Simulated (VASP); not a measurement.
# SbAs: input slips in a relaxation and what they do, part 2 of 2

Aim: see how common mistakes in a VASP relaxation show up, on SbAs. The starting structure is a computed structure from the Materials Project. The first relaxation on each setting starts from this cell expanded by 3 % in volume.

VASP 6.6.1.

Results so far: reference 25.00 Å³ an atom; a k mesh far too coarse 32.96 Å³ an atom; too few electronic steps 25.01 Å³ an atom.

### 5. Relaxation with a cutoff far too low (continued)

Level of this step: PBEsol; plane waves and PAW (Sb, As) (VASP).

From OUTCAR (step 5):

```text
  Total       -0.0021020     -0.0021020     -0.0065234      0.0000000     -0.0000000      0.0000000
  in kB       -0.0696564     -0.0696564     -0.2161777      0.0000000     -0.0000000      0.0000000
  external PRESSURE =      -0.1184968 kB  Pullay stress =       0.0000000 kB

 POSITION                                       TOTAL-FORCE (eV/Angst)
 -----------------------------------------------------------------------------------
     -0.00000      0.00000      7.88750         0.000000     -0.000000     -0.002000
     -0.00000      0.00000      2.44673        -0.000000      0.000000      0.002000
 -----------------------------------------------------------------------------------
    total drift:                               -0.000000     -0.000004      0.000248

  FREE ENERGIE OF THE ION-ELECTRON SYSTEM (eV)
  ---------------------------------------------------
  free  energy   TOTEN  =        -9.7775646860 eV

  energy  without entropy=       -9.7780831413  energy(sigma->0) =       -9.77773750

[... 2 parts as in an earlier step ...]

[... 2 further parts left out ...]
[key lines of the parts left out:]
E-fermi :   7.0305
```

With a cutoff far too low the cell ends at 24.174 Å³ an atom, -3.29 % from the reference.

### 6. Relaxation with a smearing far too wide

A slip made on purpose: a smearing far too wide. Against step 2 the input has ISMEAR = 0 and SIGMA = 2 (also changed: NELM).

The input, INCAR:

```
SYSTEM = SbAs
PREC = Accurate
ENCUT = 450
EDIFF = 1E-06
NELM = 60
ISMEAR = 0
SIGMA = 2
LREAL = .FALSE.
ALGO = Normal
GGA = PS
NBANDS = 11
LORBIT = 11
LWAVE = .FALSE.
LCHARG = .FALSE.
KPAR = 4
IBRION = 2
NSW = 50
ISIF = 3
EDIFFG = -0.004
```

The input, POSCAR:

```
SbAs
1.0
    2.0528413133      1.1852084849      3.7533946567
   -2.0528413133      1.1852084849      3.7533946567
    0.0000000000     -2.3704169696      3.7533946567
Sb As
1 1
Direct
    0.7709015900      0.7709015900      0.7709015900
    0.2291004100      0.2291004100      0.2291004100
```

The input, KPOINTS:

```
Automatic mesh
0
Gamma
14 14 14
0 0 0
```

PAW data sets: Sb and As (PBE family, release 64).

On the command line:

```
$ mpirun -np 4 vasp_std
```

Output:

```text
[... set-up lines as in an earlier step ...]
 entering main loop
       N       E                     dE             d eps       ncg     rms          rms(c)
DAV:   1     0.288562644662E+02    0.28856E+02   -0.35133E+03  6336   0.648E+02
DAV:   2    -0.862750467369E+01   -0.37484E+02   -0.36179E+02  8614   0.107E+02
DAV:   3    -0.104622081608E+02   -0.18347E+01   -0.18126E+01  7642   0.266E+01
DAV:   4    -0.104777178558E+02   -0.15510E-01   -0.15498E-01  7171   0.289E+00
[...]
DAV:  10    -0.104267760674E+02   -0.78861E-06   -0.20615E-05  7488   0.297E-02    0.188E-02
DAV:  11    -0.104267749362E+02    0.11312E-05   -0.12556E-05  6918   0.144E-02    0.368E-03
DAV:  12    -0.104267748896E+02    0.46589E-07   -0.10750E-06  3660   0.653E-03
   1 F= -.10426775E+02 E0= -.94276207E+01  d E =-.104268E+02
[... from here on, the cycles between the ionic steps are left out ...]
   2 F= -.10453545E+02 E0= -.94545535E+01  d E =-.267702E-01
   3 F= -.10515595E+02 E0= -.95206910E+01  d E =-.888201E-01
   5 F= -.10534114E+02 E0= -.95538897E+01  d E =-.107339E+00
   7 F= -.10553298E+02 E0= -.95621206E+01  d E =-.171395E-01
   9 F= -.10564921E+02 E0= -.95450542E+01  d E =-.287628E-01
  11 F= -.10564930E+02 E0= -.95433566E+01  d E =-.287719E-01
  13 F= -.10565437E+02 E0= -.95459560E+01  d E =-.507256E-03
  15 F= -.10565818E+02 E0= -.95450193E+01  d E =-.118828E-03
  17 F= -.10565818E+02 E0= -.95456016E+01  d E =-.119584E-03
  19 F= -.10565954E+02 E0= -.95466186E+01  d E =-.135241E-03
  21 F= -.10565970E+02 E0= -.95451658E+01  d E =-.891383E-05
  23 F= -.10565983E+02 E0= -.95458678E+01  d E =-.108434E-04
  24 F= -.10565988E+02 E0= -.95461267E+01  d E =-.158462E-04
[...]
reached required accuracy - stopping structural energy minimisation
```

The job ended after 6.2 min (4 MPI ranks of AMD EPYC 7R43, shared host; peak memory 1.2 GiB; 25 min of CPU time).

From OUTCAR (step 6):

```text
  Total       -0.0029808     -0.0029808      0.0037991      0.0000000      0.0000000      0.0000000
  in kB       -0.0947340     -0.0947340      0.1207425      0.0000000      0.0000000      0.0000000
  external PRESSURE =      -0.0229085 kB  Pullay stress =       0.0000000 kB

 POSITION                                       TOTAL-FORCE (eV/Angst)
 -----------------------------------------------------------------------------------
      0.00000      0.00000      7.61350        -0.000000     -0.000000     -0.002478
      0.00000      0.00000      2.53651         0.000000      0.000000      0.002478
 -----------------------------------------------------------------------------------
    total drift:                                0.000000     -0.000000      0.000012

  FREE ENERGIE OF THE ION-ELECTRON SYSTEM (eV)
  ---------------------------------------------------
  free  energy   TOTEN  =       -10.5659883359 eV

  energy  without entropy=       -8.5262651433  energy(sigma->0) =       -9.54612674

[... 2 parts as in an earlier step ...]

[... 2 further parts left out ...]
[key lines of the parts left out:]
E-fermi :   6.3714
```

With a smearing far too wide the cell ends at 25.206 Å³ an atom, +0.84 % from the reference, in a cell of other symmetry than the reference's.

### 7. Comparison

```
                     run  volume (Å³/atom)  change (%)  pressure left (GPa)  core minutes
               reference            24.997           -                  0.0          10.4
 a k mesh far too coarse            32.962       31.86                 0.01          0.96
too few electronic steps            25.014        0.07                -0.02          17.0
    a cutoff far too low            24.174       -3.29                -0.01          1.53
 a smearing far too wide            25.206        0.84                  0.0          24.9
```

Core minutes are wall time times ranks, summed over the relaxations behind a row (those for a bulk modulus apart), on shared hosts.

### 8. Results

```json
{
  "volume of the reference": "25.00 Å³/atom",
  "volume against the reference, a k mesh far too coarse": "+31.86 %",
  "volume against the reference, too few electronic steps": "+0.07 %",
  "volume against the reference, a cutoff far too low": "-3.29 %",
  "volume against the reference, a smearing far too wide": "+0.84 %"
}
```

**Reading.** Finished, but with signs in the output that stand out against the reference: a k mesh far too coarse, with the volume changed by +31.9 % (signs: 3.1 GPa at the first ionic step (of the first relaxations, not shown; reference: -3.1 GPa)); too few electronic steps, with the volume changed by +0.1 % (signs: warnings that the electronic loop ran out of cycles); a cutoff far too low, with the volume changed by -3.3 % (signs: -5.2 GPa at the first ionic step (of the first relaxations, not shown; reference: -3.1 GPa)); a smearing far too wide, with the volume changed by +0.8 %, in a cell of other symmetry than the reference's (signs: -0.7 GPa at the first ionic step (of the first relaxations, not shown; reference: -3.1 GPa) and a large entropy term in the energy). The reference was restarted once and the runs with a slip weren't, so their cells may not have settled fully. Further runs on this material are not shown.

[Lines on the potential files, build, host, timing and source positions are cut from VASP's logs without a mark.]

[Logs are printed without paths, hosts, clocks, repeated set-up lines and the standing remarks that a program may print on its own settings, such as how far it seeks lower states.]

[Hosts, paths, dates, database ids (printed as entryN), source tags and the programs' standing remarks are cut or masked in the printed files.]
